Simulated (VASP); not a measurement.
# Al2CoO4 (Fd-3m) in VASP: a series of runs, part 2 of 2

VASP 6.6.1. The steps go on from the part before.

## Step 3: Single point, PBEsol+U, collinear spin, ferromagnetic start

This run uses another cell than the first one, of 9.52 Å³/atom.

The input, INCAR:

```
SYSTEM = Al2CoO4
PREC = Accurate ; ENCUT = 600
EDIFF = 1E-6 ; ISMEAR = -1
SIGMA = 0.02 ; LREAL = .False.
LASPH = .True. ; NELM = 200
ALGO = Normal ; ISIF = 2
LWAVE = .False. ; LCHARG = .False.
ISPIN = 2 ; MAGMOM = 0 0 0 0 3 3 0 0 0 0 0 0 0 0
LORBIT = 11 ; LMAXMIX = 4
LDAU = .True. ; LDAUTYPE = 2
LDAUL = -1 2 -1 ; LDAUU = 0 3.3 0
LDAUJ = 0 0 0 ; LDAUPRINT = 1
GGA = PS ; NBANDS = 56
GGA_COMPAT = .False.
```

The input, KPOINTS:

```
Automatic mesh
0
Gamma
  5 5 5
  0 0 0
```

The input, POSCAR:

```
Al2CoO4
1.0
    0.0000000000      4.0547459752      4.0547459752
    4.0547459752      0.0000000000      4.0547459752
    4.0547459752      4.0547459752      0.0000000000
Al Co O
4 2 8
Direct
    0.6250000000      0.1250000000      0.6250000000
    0.1250000000      0.6250000000      0.6250000000
    0.6250000000      0.6250000000      0.1250000000
    0.6250000000      0.6250000000      0.6250000000
    0.0000000000      0.0000000000      0.0000000000
    0.2500000000      0.2500000000      0.2500000000
    0.3892466247      0.8322601259      0.3892466247
    0.8607533753      0.8607533753      0.8607533753
    0.3892466247      0.3892466247      0.8322601259
    0.8322601259      0.3892466247      0.3892466247
    0.4177398741      0.8607533753      0.8607533753
    0.8607533753      0.8607533753      0.4177398741
    0.3892466247      0.3892466247      0.3892466247
    0.8607533753      0.4177398741      0.8607533753
```

Potentials or basis: VASP PAW PBE potentials, release 64 (Al, Co, O).

Started as:

```console
> cat potpaw_PBE.64/Al/POTCAR potpaw_PBE.64/Co/POTCAR potpaw_PBE.64/O/POTCAR > POTCAR
> mpirun -np 1 vasp_std > vasp.out
```

OUTCAR:

```text
SYSTEM = Al2CoO4
   PREC = Accurate
   ENCUT = 600
   EDIFF = 1E-6
   ISMEAR = -1
   LREAL = .False.
   LASPH = .True.
   NELM = 200
   ISIF = 2
   ISPIN = 2
   LORBIT = 11
   GGA = PS

 ion  position               nearest neighbor table
   1  0.625  0.125  0.625-   8 1.92   9 1.92  10 1.92  11 1.92  12 1.92  13 1.92   4 2.87   3 2.87
                             2 2.87   3 2.87   4 2.87   2 2.87
   2  0.125  0.625  0.625-   7 1.92   8 1.92   9 1.92  12 1.92  13 1.92  14 1.92   4 2.87   3 2.87
                             1 2.87   1 2.87   3 2.87   4 2.87
   3  0.625  0.625  0.125-   7 1.92   8 1.92  10 1.92  11 1.92  13 1.92  14 1.92   4 2.87   1 2.87
                             2 2.87   4 2.87   1 2.87   2 2.87
   4  0.625  0.625  0.625-   7 1.92   9 1.92  10 1.92  11 1.92  12 1.92  14 1.92   1 2.87   2 2.87
                             3 2.87   3 2.87   1 2.87   2 2.87
   5  0.000  0.000  0.000-   8 1.96  11 1.96  12 1.96  14 1.96
   6  0.250  0.250  0.250-  13 1.96   9 1.96  10 1.96   7 1.96
   7  0.389  0.832  0.389-   2 1.92   3 1.92   4 1.92   6 1.96
   8  0.861  0.861  0.861-   1 1.92   2 1.92   3 1.92   5 1.96
   9  0.389  0.389  0.832-   1 1.92   2 1.92   4 1.92   6 1.96
[... 1425 lines left out ...]
------------------------------------------
    1        0.313   0.399   0.000   0.712
    2        0.313   0.399   0.000   0.712
    3        0.313   0.399   0.000   0.712
    4        0.313   0.399   0.000   0.712
    5        0.354   0.448   7.162   7.964
    6        0.354   0.448   7.162   7.964
    7        1.539   3.581   0.000   5.120
    8        1.539   3.581   0.000   5.120
    9        1.539   3.581   0.000   5.120
   10        1.539   3.581   0.000   5.120
   11        1.539   3.581   0.000   5.120
   12        1.539   3.581   0.000   5.120
   13        1.539   3.581   0.000   5.120
   14        1.539   3.581   0.000   5.120
--------------------------------------------------
tot         14.271  31.141  14.324  59.736

 magnetization (x)

# of ion       s       p       d       tot
------------------------------------------
    1        0.001   0.002   0.000   0.004
    2        0.001   0.002   0.000   0.004
    3        0.001   0.002   0.000   0.004
    4        0.001   0.002   0.000   0.004
    5        0.015   0.051   2.623   2.689
    6        0.015   0.051   2.623   2.689
    7        0.003   0.042   0.000   0.045
    8        0.003   0.042   0.000   0.045
    9        0.003   0.042   0.000   0.045
   10        0.003   0.042   0.000   0.045
   11        0.003   0.042   0.000   0.045
   12        0.003   0.042   0.000   0.045
   13        0.003   0.042   0.000   0.045
   14        0.003   0.042   0.000   0.045
--------------------------------------------------
tot          0.063   0.444   5.246   5.753
```

OSZICAR:

```text
N       E                     dE             d eps       ncg     rms          rms(c)
DAV:   1     0.850577716497E+03    0.85058E+03   -0.38760E+04  2240   0.162E+03
DAV:   2    -0.111459026937E+01   -0.85169E+03   -0.76637E+03  2408   0.420E+02
DAV:   3    -0.112727324775E+03   -0.11161E+03   -0.10914E+03  2464   0.167E+02
DAV:   4    -0.117062627744E+03   -0.43353E+01   -0.42662E+01  2896   0.343E+01
DAV:   5    -0.117202427358E+03   -0.13980E+00   -0.13941E+00  3000   0.612E+00    0.307E+01
DAV:   6    -0.105839221658E+03    0.11363E+02   -0.13290E+02  3232   0.874E+01    0.460E+01
DAV:   7    -0.102799782327E+03    0.30394E+01   -0.33736E+01  3032   0.854E+01    0.159E+01
DAV:   8    -0.104862247755E+03   -0.20625E+01   -0.55010E+00  3200   0.144E+01    0.813E+00
DAV:   9    -0.105118540686E+03   -0.25629E+00   -0.63160E-01  3296   0.883E+00    0.280E+00
DAV:  10    -0.105209248603E+03   -0.90708E-01   -0.27360E-01  3416   0.560E+00    0.985E-01
DAV:  11    -0.105224915400E+03   -0.15667E-01   -0.58088E-02  3152   0.195E+00    0.488E-01
DAV:  12    -0.105226266072E+03   -0.13507E-02   -0.60271E-03  3016   0.730E-01    0.183E-01
DAV:  13    -0.105226451816E+03   -0.18574E-03   -0.10326E-03  3056   0.413E-01    0.907E-02
DAV:  14    -0.105226566879E+03   -0.11506E-03   -0.20024E-04  3304   0.178E-01    0.493E-02
DAV:  15    -0.105226582867E+03   -0.15987E-04   -0.57010E-05  2880   0.555E-02    0.193E-02
DAV:  16    -0.105226591914E+03   -0.90479E-05   -0.14092E-05  2936   0.778E-02    0.413E-03
DAV:  17    -0.105226592935E+03   -0.10202E-05   -0.82784E-06  2424   0.153E-02    0.316E-03
DAV:  18    -0.105226592934E+03    0.40200E-09   -0.37706E-07  1320   0.112E-02
   1 F= -.10522659E+03 E0= -.10522659E+03  d E =-.368913E-12  mag=     6.0000
```

Wall time 8.5 min (1 thread of Oxide Virtual Turin-like, shared host); peak memory 0.44 GiB.

Results:

| Quantity | Value |
| --- | --- |
| Free energy | -105.2266 eV |
| Pressure | -0.9 GPa |
| Largest force | 0.116 eV/Å |
| Band gap on the k mesh | 2.97 eV (least direct gap 3.07 eV) |
| Net moment | 6.00 μB per cell |
| Site moments | Al +0.00; Co +2.69; O +0.04 μB |
| Valence electrons inside the program's atomic spheres | Al 0.71; Co 7.96; O 5.12 |

Forces in eV/Å, atoms in the order of the input:
```
Al   0.000  0.000  0.000
Al   0.000  0.000  0.000
Al   0.000  0.000  0.000
Al   0.000  0.000  0.000
Co   0.000  0.000  0.000
Co   0.000  0.000  0.000
O    0.067 -0.067  0.067
O    0.067  0.067  0.067
O    0.067  0.067 -0.067
O   -0.067  0.067  0.067
O    0.067 -0.067 -0.067
O   -0.067 -0.067  0.067
O   -0.067 -0.067 -0.067
O   -0.067  0.067 -0.067
```

Levels at points of the mesh, in eV from the valence-band top:
Spin up:
```
           k point  band 39  band 40  band 41  band 42  band 43  band 44  band 45  band 46
(0.00, 0.00, 0.00)    -0.75    -0.29    -0.29    -0.29     3.50     7.24     7.24     7.24
```
Spin down:
```tsv
k point	band 34	band 35	band 36	band 37	band 38	band 39
(0.00, 0.00, 0.00)	-0.47	-0.40	-0.40	3.05	3.05	3.05
```

Eigenvalues of the final occupation matrices:
```tsv
site	spin	trace	eigenvalues
site 5 d	1	4.91	0.97 0.97 0.99 0.99 0.99
site 5 d	2	2.28	0.12 0.12 0.12 0.96 0.96
site 6 d	1	4.91	0.97 0.97 0.99 0.99 0.99
site 6 d	2	2.28	0.12 0.12 0.12 0.96 0.96
```

Caveat: the PAW data sets were made with another functional, which shifts forces and pressure a little; an odd mesh through Γ misses points on the zone boundary, where band edges can lie.

## Step 4: Single point, PBEsol+U, collinear spin, ferromagnetic start

This run uses another cell than the first one, of 9.61 Å³/atom.

The input, INCAR:

```
PREC     = Accurate       # precision mode
ENCUT    = 600            # plane-wave cutoff, eV
EDIFF    = 1E-6           # SCF threshold, eV
ISMEAR   = -1             # smearing method
SIGMA    = 0.02           # smearing width, eV
LREAL    = F              # projectors in reciprocal space
LASPH    = T              # aspherical terms in the spheres
NELM     = 200            # most SCF steps
ALGO     = Normal         # electronic algorithm
ISIF     = 2              # what is computed and relaxed
LWAVE    = F              # write WAVECAR
LCHARG   = F              # write CHGCAR
ISPIN    = 2              # spin polarisation
MAGMOM   = 0 0 0 0 3 3 0 0 0 0 0 0 0 0 # initial moments
LORBIT   = 11             # projections on sites
LMAXMIX  = 4              # l up to which the mixer works
LDAU     = T              # DFT+U
LDAUTYPE = 2            
LDAUL    = -1 2 -1        # shell
LDAUU    = 0 3.3 0        # U, eV
LDAUJ    = 0 0 0        
LDAUPRINT= 1            
GGA      = PS             # functional
NBANDS   = 56             # bands
GGA_COMPAT= F
```

The input, KPOINTS:

```
regular mesh
0
Gamma
  5 5 5
```

The input, POSCAR:

```
Al2CoO4
1.0
    0.0000000000      4.0669607247      4.0669607247
    4.0669607247      0.0000000000      4.0669607247
    4.0669607247      4.0669607247      0.0000000000
Al Co O
4 2 8
Direct
    0.6250000000      0.1250000000      0.6250000000
    0.1250000000      0.6250000000      0.6250000000
    0.6250000000      0.6250000000      0.1250000000
    0.6250000000      0.6250000000      0.6250000000
    0.0000000000      0.0000000000      0.0000000000
    0.2500000000      0.2500000000      0.2500000000
    0.3893212761      0.8320361718      0.3893212761
    0.8606787239      0.8606787239      0.8606787239
    0.3893212761      0.3893212761      0.8320361718
    0.8320361718      0.3893212761      0.3893212761
    0.4179638282      0.8606787239      0.8606787239
    0.8606787239      0.8606787239      0.4179638282
    0.3893212761      0.3893212761      0.3893212761
    0.8606787239      0.4179638282      0.8606787239
```

Started as:

```console
> cat potpaw_PBE.64/Al/POTCAR potpaw_PBE.64/Co/POTCAR potpaw_PBE.64/O/POTCAR > POTCAR
> mpirun -np 1 vasp_std > vasp.out
```

Wall time 8.5 min (1 thread of Oxide Virtual Turin-like, shared host); peak memory 0.44 GiB.

It converged, with:

- Free energy: -105.2157 eV
- Pressure: -2.7 GPa
- Largest force: 0.112 eV/Å
- Band gap on the k mesh: 2.98 eV (least direct gap 3.08 eV)
- Net moment: 6.00 μB per cell
- Site moments: Al +0.00; Co +2.69; O +0.04 μB
- Valence electrons inside the program's atomic spheres: Al 0.71; Co 7.94; O 5.11

Forces on the atoms (eV/Å):
```
Al   0.000  0.000  0.000
Al   0.000  0.000  0.000
Al   0.000  0.000  0.000
Al   0.000  0.000  0.000
Co   0.000  0.000  0.000
Co   0.000  0.000  0.000
O    0.064 -0.064  0.064
O    0.064  0.064  0.064
O    0.064  0.064 -0.064
O   -0.064  0.064  0.064
O    0.064 -0.064 -0.064
O   -0.064 -0.064  0.064
O   -0.064 -0.064 -0.064
O   -0.064  0.064 -0.064
```

Levels at points of the mesh, in eV from the valence-band top:
Spin up:
| k point | band 39 | band 40 | band 41 | band 42 | band 43 | band 44 | band 45 | band 46 |
| --- | --- | --- | --- | --- | --- | --- | --- | --- |
| (0.00, 0.00, 0.00) | -0.74 | -0.29 | -0.29 | -0.29 | 3.45 | 7.22 | 7.22 | 7.22 |
Spin down:
```csv
k point,band 33,band 34,band 35,band 36,band 37,band 38,band 39,band 40
"(0.00, 0.00, 0.00)",-0.46,-0.46,-0.40,-0.40,3.06,3.06,3.06,3.77
```

Eigenvalues of the final occupation matrices:
```csv
site,spin,trace,eigenvalues
site 5 d,1,4.90,0.97 0.97 0.99 0.99 0.99
site 5 d,2,2.28,0.12 0.12 0.12 0.96 0.96
site 6 d,1,4.90,0.97 0.97 0.99 0.99 0.99
site 6 d,2,2.28,0.12 0.12 0.12 0.96 0.96
```

Caveat: the PAW data sets were made with another functional, which shifts forces and pressure a little; an odd mesh through Γ misses points on the zone boundary, where band edges can lie.

## Step 5: The runs side by side

```csv
spin,cell,gap on the mesh (eV),pressure (GPa),moment (μB),largest force (eV/Å)
"collinear, antiferromagnetic start","a = 5.714 Å, angles 60.0°, 14 atoms, atomic positions A",3.17,1.2,0.00,0.12
"collinear, ferromagnetic start","a = 5.734 Å, angles 60.0°, 14 atoms, atomic positions B",2.97,-0.9,6.00,0.12
"collinear, ferromagnetic start","a = 5.752 Å, angles 60.0°, 14 atoms, atomic positions C",2.98,-2.7,6.00,0.11
```

Alike in all rows: task single point; level PBEsol+U; potentials or basis VASP PAW PBE potentials, release 64 (Al, Co, O); Co d U = 3.3 eV; k mesh 5 × 5 × 5; cutoff (eV) 600; smearing fermi-dirac 0.02 eV.

Caveats: the PAW data sets were made with another functional, which shifts forces and pressure a little; an odd mesh through Γ misses points on the zone boundary, where band edges can lie.

Total energies depend on the potentials used, so only differences within one code and one set of settings carry meaning.
